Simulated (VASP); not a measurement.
A run of VASP 6.6.1:

The input INCAR:

```
SYSTEM = SrCu2Ge2
  ALGO = Normal
  EDIFF = 1E-7
  ENCUT = 520
  GGA = PE
  ISIF = 2
  ISMEAR = 0
  LASPH = .True.
  LCHARG = .False.
  LREAL = .False.
  LWAVE = .False.
  NBANDS = 38
  NELECT = 61.0
  NELM = 100
  PREC = Accurate
  SIGMA = 0.1
```

Contents of KPOINTS:

```
k-points
0
Gamma
  2 2 2
  0 0 0
```

POSCAR

```
SrCu2Ge2
1.0
   -2.1212563550      2.1212563550      5.1166793676
    2.1212563550     -2.1212563550      5.1166793676
    2.1212563550      2.1212563550     -5.1166793676
Sr Cu Ge
1 2 2
Direct
    0.0000000000      0.0000000000      0.0000000000
    0.2500000000      0.7500000000      0.5000000000
    0.7500000000      0.2500000000      0.5000000000
    0.6269779000      0.6269779000      0.0000000000
    0.3730221000      0.3730221000      0.0000000000
```

Potentials or basis: VASP PAW PBE potentials, release 64 (Sr_sv, Cu, Ge_d).

Launch:

```sh
$ cat potpaw_PBE.64/Sr_sv/POTCAR potpaw_PBE.64/Cu/POTCAR potpaw_PBE.64/Ge_d/POTCAR > POTCAR
$ mpirun -np 1 vasp_std > vasp.out
```

Hardware: 1 thread of Intel(R) Xeon(R) Platinum 8559C (Emerald Rapids), on a shared host.

How long does it take, and how much memory?

Run time: 30 s on 1 thread of Intel(R) Xeon(R) Platinum 8559C (Emerald Rapids), on a shared host, peak memory 0.32 GiB. Counts: scf iterations 17, k points 4.
